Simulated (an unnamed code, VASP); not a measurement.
## BN in two plane-wave programs

One calculation is typed for both programs; each brings its own data sets. How far apart do they land? The cell is taken from a series of runs on this material, whose earlier steps may have relaxed, scaled, displaced or heated it; both programs get it as it stands.

Method: plane waves, with VASP 6.6.1 beside it; PBEsol, in the unnamed code.

## Step 1: Starting point

Symmetry: P6_3mc, No. 186, hexagonal system. Conventional cell: a = 2.536 Å, b = 2.536 Å, c = 4.199 Å, α = 90.00°, β = 90.00°, γ = 120.00°. B has 4 N at 1.56 to 1.57 Å nearest. Nearest to N lie 4 B at 1.56 to 1.57 Å. Farther neighbours and most contacts between anions are not listed.

As a file:

```
B N
1.0
     2.53600    0.00000    0.00000
    -1.26800    2.19624    0.00000
     0.00000    0.00000    4.19900
B N
2 2
Cartesian
  1.2680 0.7321 0.0000
  0.0000 1.4642 2.0995
  1.2680 0.7321 1.5746
  0.0000 1.4642 3.6741
```

## Step 2: VASP: dielectric response, PBEsol

The response to a field tests empty states and converges slowly with the mesh.

Lines of VASP's logs that name or quote its potential files are left out.

INCAR

```
SYSTEM = BN
PREC = Accurate
ENCUT = 520
EDIFF = 1E-08
NELM = 120
ISMEAR = 0
SIGMA = 0.01
LREAL = .FALSE.
ALGO = Normal
GGA = PS
NBANDS = 14
LORBIT = 11
LWAVE = .FALSE.
LCHARG = .FALSE.
ISIF = 2
LEPSILON = .TRUE.
LASPH = .TRUE.
GGA_COMPAT = .FALSE.
```

POSCAR

```
BN
1.0
    2.5360000000      0.0000000000      0.0000000000
   -1.2680000000      2.1962404240      0.0000000000
    0.0000000000      0.0000000000      4.1990000000
B N
2 2
Direct
    0.6666666667      0.3333333333      0.0000000000
    0.3333333333      0.6666666667      0.5000000000
    0.6666666667      0.3333333333      0.3750000000
    0.3333333333      0.6666666667      0.8750000000
```

KPOINTS

```
Automatic mesh
0
Gamma
9 9 6
0 0 0
```

The projector-augmented-wave data sets are B and N (PBE family, release 64).

Run with:

```console
$ mpirun -np 1 vasp_std
```

Numbers of over 12 decimals in the logs are rounded to 6 here.

The log of the run:

```text
[banner, memory and clock lines left out]
running    1 mpi-ranks, on    1 nodes
 distrk:  each k-point on    1 cores,    1 groups
 distr:  one band on    1 cores,    1 groups

 POSCAR found type information on POSCAR B N
 POSCAR found :  2 types and       4 ions
|                                                                             |
|               ----> ADVICE to this user running VASP <----                  |
|                                                                             |
|     You enforced a specific xc type in the INCAR file but a different       |
|     [... a line on the potential file left out ...]
|     I HOPE YOU KNOW WHAT YOU ARE DOING!                                     |
|                                                                             |

 LDA part: xc-table for (Slater+PW92), standard interpolation
 POSCAR, INCAR and KPOINTS ok, starting setup
 FFT: planning ... GRIDC
 FFT: planning ... GRID_SOFT
 FFT: planning ... GRID
 WAVECAR not read
 entering main loop
       N       E                     dE             d eps       ncg     rms          rms(c)
DAV:   1     0.413706657772E+02    0.41371E+02   -0.83715E+03  1352   0.110E+03
DAV:   2    -0.360196849865E+02   -0.77390E+02   -0.72315E+02  1788   0.252E+02
DAV:   3    -0.385487505574E+02   -0.25291E+01   -0.25207E+01  1866   0.437E+01
DAV:   4    -0.385599249665E+02   -0.11174E-01   -0.11174E-01  1428   0.305E+00
DAV:   5    -0.385600139360E+02   -0.88969E-04   -0.88968E-04  1794   0.241E-01    0.937E+00
DAV:   6    -0.368363049140E+02    0.17237E+01   -0.32689E+00  1692   0.148E+01    0.456E+00
DAV:   7    -0.366662699694E+02    0.17003E+00   -0.26339E-01  1566   0.437E+00    0.270E+00
DAV:   8    -0.366251059972E+02    0.41164E-01   -0.59920E-02  1506   0.200E+00    0.231E-01
DAV:   9    -0.366240544082E+02    0.10516E-02   -0.22636E-03  1698   0.487E-01    0.122E-01
DAV:  10    -0.366241268046E+02   -0.72396E-04   -0.21350E-04  1650   0.129E-01    0.212E-02
DAV:  11    -0.366241257782E+02    0.10264E-05   -0.28895E-05  1686   0.465E-02    0.108E-02
DAV:  12    -0.366241263734E+02   -0.59517E-06   -0.31403E-06  1710   0.174E-02    0.154E-03
DAV:  13    -0.366241264182E+02   -0.44810E-07   -0.10561E-07  1644   0.341E-03    0.618E-04
DAV:  14    -0.366241264217E+02   -0.34963E-08   -0.53360E-09  1032   0.804E-04
   1 F= -.36624126E+02 E0= -.36624126E+02  d E =-.201092E-57
 Linear response reoptimize wavefunctions to high precision
DAV:   1    -0.366241264296E+02   -0.78851E-08   -0.30308E-09  1538   0.423E-04
DAV:   2    -0.366241264296E+02   -0.11369E-10   -0.75366E-11   840   0.889E-05
 Linear response G [H, r] |phi>, progress :
  Direction:   1
       N       E                     dE             d eps       ncg     rms
RMM:   1    -0.638068880722E+02   -0.63807E+02    0.72667E+01  3190   0.769E+01
RMM:   2    -0.542588997850E+02    0.95480E+01   -0.41371E+00  2275   0.181E+01
RMM:   3    -0.542950110365E+02   -0.36111E-01   -0.34397E-02  2525   0.140E+00
RMM:   4    -0.542961802492E+02   -0.11692E-02   -0.72500E-04  2698   0.185E-01
RMM:   5    -0.542961807837E+02   -0.53455E-06   -0.42699E-05  2685   0.255E-02
RMM:   6    -0.542961799047E+02    0.87907E-06   -0.90085E-06  2741   0.422E-03
RMM:   7    -0.542961796497E+02    0.25498E-06   -0.10177E-05  2547   0.867E-04
RMM:   8    -0.542961796856E+02   -0.35907E-07   -0.16571E-05  2028   0.285E-04
RMM:   9    -0.542961796567E+02    0.28922E-07   -0.19970E-05  1798   0.217E-04
RMM:  10    -0.542961796754E+02   -0.18766E-07   -0.16553E-05  1737   0.201E-04
RMM:  11    -0.542961796486E+02    0.26827E-07   -0.21707E-05  1692   0.206E-04
RMM:  12    -0.542961796791E+02   -0.30537E-07   -0.18351E-05  1667   0.201E-04
 Linear response G [H, r] |phi>, progress :
  Direction:   2
       N       E                     dE             d eps       ncg     rms
RMM:   1    -0.712045344915E+02   -0.71205E+02   -0.33712E+01  3052   0.735E+01
RMM:   2    -0.641030395136E+02    0.71015E+01   -0.28664E+00  2252   0.154E+01
RMM:   3    -0.641287361858E+02   -0.25697E-01   -0.20711E-02  2540   0.112E+00
RMM:   4    -0.641293906021E+02   -0.65442E-03   -0.32082E-04  2687   0.145E-01
RMM:   5    -0.641293990987E+02   -0.84966E-05   -0.18631E-05  2666   0.187E-02
RMM:   6    -0.641293988872E+02    0.21156E-06   -0.42967E-06  2704   0.289E-03
RMM:   7    -0.641293986908E+02    0.19641E-06   -0.55363E-06  2439   0.565E-04
RMM:   8    -0.641293987033E+02   -0.12540E-07   -0.32469E-07  1928   0.201E-04
RMM:   9    -0.641293986877E+02    0.15612E-07   -0.65384E-06  1719   0.165E-04
RMM:  10    -0.641293986901E+02   -0.23865E-08   -0.32309E-07  1691   0.159E-04
RMM:  11    -0.641293986859E+02    0.41828E-08   -0.93455E-06  1637   0.161E-04
RMM:  12    -0.641293986895E+02   -0.36257E-08   -0.49693E-06  1573   0.160E-04
 Linear response G [H, r] |phi>, progress :
  Direction:   3
       N       E                     dE             d eps       ncg     rms
RMM:   1    -0.702015874811E+02   -0.70202E+02    0.46405E+00  3081   0.749E+01
RMM:   2    -0.590634756831E+02    0.11138E+02   -0.36684E+00  2236   0.165E+01
RMM:   3    -0.590973821303E+02   -0.33906E-01   -0.26650E-02  2421   0.127E+00
RMM:   4    -0.590986130327E+02   -0.12309E-02   -0.25539E-04  2568   0.157E-01
RMM:   5    -0.590986379926E+02   -0.24960E-04   -0.40479E-06  2561   0.208E-02
RMM:   6    -0.590986394323E+02   -0.14397E-05   -0.66213E-07  2518   0.314E-03
RMM:   7    -0.590986394239E+02    0.83494E-08   -0.22497E-07  2270   0.571E-04
RMM:   8    -0.590986394046E+02    0.19353E-07    0.17021E-07  1758   0.128E-04
RMM:   9    -0.590986393639E+02    0.40697E-07    0.19665E-08  1590   0.750E-05
RMM:  10    -0.590986393632E+02    0.64832E-09   -0.10551E-06  1518   0.658E-05
RMM:  11    -0.590986393632E+02    0.53440E-10   -0.41956E-06  1441   0.656E-05
RMM:  12    -0.590986393630E+02    0.19715E-09   -0.15651E-06  1389   0.658E-05
RMM:  13    -0.590986393630E+02   -0.24400E-10   -0.37935E-06  1296   0.657E-05
 Linear response to external field (no local field effect), progress :
  Direction:   1
       N       E                     dE             d eps       ncg     rms          rms(c)
RMM:   1    -0.201829147481E+00   -0.20183E+00   -0.58540E-01  2763   0.266E+00
RMM:   2    -0.203387879541E+00   -0.15587E-02   -0.14313E-03  2228   0.287E-01
RMM:   3    -0.203400168001E+00   -0.12288E-04   -0.10891E-05  2382   0.205E-02
RMM:   4    -0.203400340648E+00   -0.17265E-06   -0.17654E-07  2446   0.241E-03
RMM:   5    -0.203400343560E+00   -0.29119E-08   -0.24835E-09  2163   0.306E-04
 change of polarisation eV/A/(eV/A) component  1 :     0.407    -0.165    -0.046
 dielectric tensor                  component  1 :     4.148    -1.274    -0.355
 Linear response to external field (no local field effect), progress :
  Direction:   2
       N       E                     dE             d eps       ncg     rms          rms(c)
RMM:   1    -0.275750363654E+00   -0.27575E+00   -0.84392E-01  2719   0.287E+00
RMM:   2    -0.277135790818E+00   -0.13854E-02   -0.17584E-03  2238   0.296E-01
RMM:   3    -0.277148960880E+00   -0.13170E-04   -0.12581E-05  2396   0.208E-02
RMM:   4    -0.277149161535E+00   -0.20065E-06   -0.20427E-07  2441   0.237E-03
RMM:   5    -0.277149164562E+00   -0.30272E-08   -0.34335E-09  2097   0.310E-04
 change of polarisation eV/A/(eV/A) component  2 :    -0.165     0.554    -0.025
 dielectric tensor                  component  2 :    -1.274     5.289    -0.196
 Linear response to external field (no local field effect), progress :
  Direction:   3
       N       E                     dE             d eps       ncg     rms          rms(c)
RMM:   1    -0.249389953257E+00   -0.24939E+00   -0.78808E-01  2651   0.268E+00
RMM:   2    -0.250919024904E+00   -0.15291E-02   -0.16921E-03  2243   0.278E-01
RMM:   3    -0.250931947062E+00   -0.12922E-04   -0.98526E-06  2283   0.187E-02
RMM:   4    -0.250932093583E+00   -0.14652E-06   -0.13868E-07  2365   0.201E-03
RMM:   5    -0.250932096824E+00   -0.32409E-08   -0.16610E-09  1893   0.243E-04
 change of polarisation eV/A/(eV/A) component  3 :    -0.046    -0.025     0.502
 dielectric tensor                  component  3 :    -0.355    -0.196     4.883
 Linear response to external field, progress :
  Direction:   1
       N       E                     dE             d eps       ncg     rms          rms(c)
RMM:   1    -0.238829208784E+00   -0.23883E+00   -0.71506E-01  7999   0.274E+00
RMM:   2    -0.240262017396E+00   -0.14328E-02   -0.15817E-03  6538   0.289E-01    0.819E-01
RMM:   3    -0.236819604063E+00    0.34424E-02   -0.26717E-03  6856   0.366E-01    0.485E-01
RMM:   4    -0.246700776072E+00   -0.98812E-02   -0.37538E-03  6950   0.441E-01    0.586E-02
RMM:   5    -0.247906194132E+00   -0.12054E-02   -0.68821E-05  7128   0.653E-02    0.493E-03
RMM:   6    -0.247939172682E+00   -0.32979E-04   -0.56121E-07  7432   0.565E-03    0.257E-03
RMM:   7    -0.247965514439E+00   -0.26342E-04   -0.93289E-08  7353   0.284E-03    0.262E-04
RMM:   8    -0.247970714219E+00   -0.51998E-05   -0.20291E-08  6953   0.266E-04    0.108E-04
RMM:   9    -0.247969678997E+00    0.10352E-05   -0.76631E-09  6413   0.141E-04    0.138E-05
RMM:  10    -0.247969799655E+00   -0.12066E-06   -0.23051E-09  4180   0.200E-05    0.427E-06
 change of polarisation eV/A/(eV/A) component  1 :     0.463    -0.031    -0.000
 dielectric tensor                  component  1 :     4.586    -0.236    -0.000
 Linear response to external field, progress :
  Direction:   2
       N       E                     dE             d eps       ncg     rms          rms(c)
RMM:   1    -0.238891311555E+00   -0.23889E+00   -0.71568E-01  7983   0.272E+00
RMM:   2    -0.240262435237E+00   -0.13711E-02   -0.15633E-03  6512   0.284E-01    0.819E-01
RMM:   3    -0.236819896514E+00    0.34425E-02   -0.26655E-03  6838   0.365E-01    0.485E-01
RMM:   4    -0.246700782056E+00   -0.98809E-02   -0.37559E-03  6987   0.441E-01    0.586E-02
RMM:   5    -0.247904988984E+00   -0.12042E-02   -0.68506E-05  7115   0.653E-02    0.490E-03
RMM:   6    -0.247939121382E+00   -0.34132E-04   -0.56892E-07  7408   0.566E-03    0.258E-03
RMM:   7    -0.247965197716E+00   -0.26076E-04   -0.85412E-08  7314   0.279E-03    0.223E-04
RMM:   8    -0.247970355766E+00   -0.51580E-05    0.19503E-10  7030   0.238E-04    0.881E-05
RMM:   9    -0.247969375487E+00    0.98028E-06    0.63484E-08  6414   0.129E-04    0.385E-05
RMM:  10    -0.247969792188E+00   -0.41670E-06    0.18465E-10  4221   0.313E-05    0.675E-06
 change of polarisation eV/A/(eV/A) component  2 :    -0.072     0.463    -0.000
 dielectric tensor                  component  2 :    -0.556     4.586    -0.000
 Linear response to external field, progress :
  Direction:   3
       N       E                     dE             d eps       ncg     rms          rms(c)
RMM:   1    -0.249389953257E+00   -0.24939E+00   -0.78808E-01  2651   0.268E+00
RMM:   2    -0.250918682475E+00   -0.15287E-02   -0.16921E-03  2243   0.278E-01    0.847E-01
RMM:   3    -0.247788536172E+00    0.31301E-02   -0.24723E-03  2252   0.355E-01    0.502E-01
RMM:   4    -0.258415315086E+00   -0.10627E-01   -0.36120E-03  2290   0.436E-01    0.559E-02
RMM:   5    -0.259524816836E+00   -0.11095E-02   -0.68380E-05  2307   0.646E-02    0.497E-03
RMM:   6    -0.259562269942E+00   -0.37453E-04   -0.54586E-07  2420   0.558E-03    0.257E-03
RMM:   7    -0.259584124628E+00   -0.21855E-04   -0.68035E-08  2391   0.235E-03    0.184E-04
RMM:   8    -0.259590331981E+00   -0.62074E-05   -0.26686E-09  2215   0.250E-04    0.631E-05
RMM:   9    -0.259590334740E+00   -0.27594E-08   -0.33569E-10  2073   0.109E-04    0.181E-05
 change of polarisation eV/A/(eV/A) component  3 :    -0.046    -0.025     0.485
 dielectric tensor                  component  3 :    -0.354    -0.196     4.754
 Born effective charges drift removed
```

OUTCAR, selected parts (step 2):

```text
ion  position               nearest neighbor table
   1  0.667  0.333  0.000-   4 1.56   4 1.56   4 1.56   3 1.57
   2  0.333  0.667  0.500-   3 1.56   3 1.56   3 1.56   4 1.57
   3  0.667  0.333  0.375-   2 1.56   2 1.56   2 1.56   1 1.57
   4  0.333  0.667  0.875-   1 1.56   1 1.56   1 1.56   2 1.57

  LATTYP: Found a hexagonal cell.
 ALAT       =     2.5360000000
 C/A-ratio  =     1.6557570978

 Subroutine GETGRP returns: Found 12 space group operations
 (whereof  6 operations were pure point group operations)

The static configuration has the point symmetry C_3v.
 The point group associated with its full space group is C_6v.

 Found     48 irreducible k-points:

   k-points           NKPTS =     48   k-points in BZ     NKDIM =     48   number of bands    NBANDS=     14

   dimension x,y,z NGX =    20 NGY =   20 NGZ =   32
   dimension x,y,z NGXF=    40 NGYF=   40 NGZF=   64

   ENCUT  =  520.0 eV  38.22 Ry    6.18 a.u.   4.72  4.72  7.81*2*pi/ulx,y,z

   NELECT =      16.0000    total number of electrons

 k-points in reciprocal lattice and weights: Automatic mesh
   0.00000000  0.00000000  0.00000000       0.002
   0.11111111  0.00000000  0.00000000       0.012
   0.22222222  0.00000000  0.00000000       0.012
   0.33333333  0.00000000  0.00000000       0.012
   0.44444444  0.00000000  0.00000000       0.012
   0.11111111  0.11111111  0.00000000       0.012
   0.22222222  0.11111111  0.00000000       0.025
   0.33333333  0.11111111  0.00000000       0.025
   0.44444444  0.11111111  0.00000000       0.012
[...]
0.33333333  0.22222222  0.50000000       0.025
   0.33333333  0.33333333  0.50000000       0.004

 average (electrostatic) potential at core
       1 -24.3580       2 -24.3580       3 -60.2747       4 -60.2747

  Total        0.4302350      0.4302350      0.2718666     -0.0000000      0.0000000      0.0000000
  in kB       29.4741543     29.4741543     18.6247931     -0.0000000      0.0000000      0.0000000
  external PRESSURE =      25.8577006 kB  Pullay stress =       0.0000000 kB

  energy-cutoff  :      520.00
  volume of cell :       23.39
      direct lattice vectors                 reciprocal lattice vectors
     2.536000000  0.000000000  0.000000000     0.394321767  0.227661778  0.000000000
    -1.268000000  2.196240424  0.000000000     0.000000000  0.455323556  0.000000000
     0.000000000  0.000000000  4.199000000     0.000000000  0.000000000  0.238151941

 POSITION                                       TOTAL-FORCE (eV/Angst)
 -----------------------------------------------------------------------------------
      1.26800      0.73208      0.00000         0.000000     -0.000000      0.062285
     -0.00000      1.46416      2.09950        -0.000000     -0.000000      0.062285
      1.26800      0.73208      1.57462         0.000000     -0.000000     -0.062285
     -0.00000      1.46416      3.67413         0.000000      0.000000     -0.062285
 -----------------------------------------------------------------------------------
    total drift:                               -0.000000     -0.000000     -0.000044

 MACROSCOPIC STATIC DIELECTRIC TENSOR (including local field effects in DFT)
 ------------------------------------------------------
           4.585931    -0.000000    -0.000000
           0.000000     4.585931     0.000000
           0.000000     0.000000     4.754493
 ------------------------------------------------------

 PIEZOELECTRIC TENSOR (including local field effects)  for field in x, y, z        (C/m^2)
          XX          YY          ZZ          XY          YZ          ZX
  --------------------------------------------------------------------------------
  x     0.00000     0.00000     0.00000    -0.00000     0.00000     0.61284
  y     0.00000     0.00000     0.00000    -0.00000     0.61284     0.00000
  z     0.50732     0.50732    -1.05706     0.00000     0.00000     0.00000

 BORN EFFECTIVE CHARGES (including local field effects) (in |e|, cummulative output)
 ---------------------------------------------------------------------------------
 ion    1
    1     1.83208     0.00000    -0.00000
    2     0.00000     1.83208     0.00000
    3     0.00000     0.00000     1.93262
 ion    2
    1     1.83208     0.00000     0.00000
    2     0.00000     1.83208     0.00000
    3     0.00000     0.00000     1.93262
 ion    3
    1    -1.83208     0.00000    -0.00000
    2     0.00000    -1.83208     0.00000
    3     0.00000     0.00000    -1.93262
 ion    4
    1    -1.83208     0.00000     0.00000
    2     0.00000    -1.83208    -0.00000
    3     0.00000     0.00000    -1.93262
```

(Continued in part 2 of 2.)

[Lines on the potential files, build, host, timing and source positions are cut from VASP's logs without a mark.]

[Logs are printed without paths, hosts, clocks, repeated set-up lines and the standing remarks that a program may print on its own settings, such as how far it seeks lower states.]

[Hosts, paths, dates, database ids (printed as entryN), source tags and the programs' standing remarks are cut or masked in the printed files.]

[VASP runs that did not converge can be left out without a line of their own.]
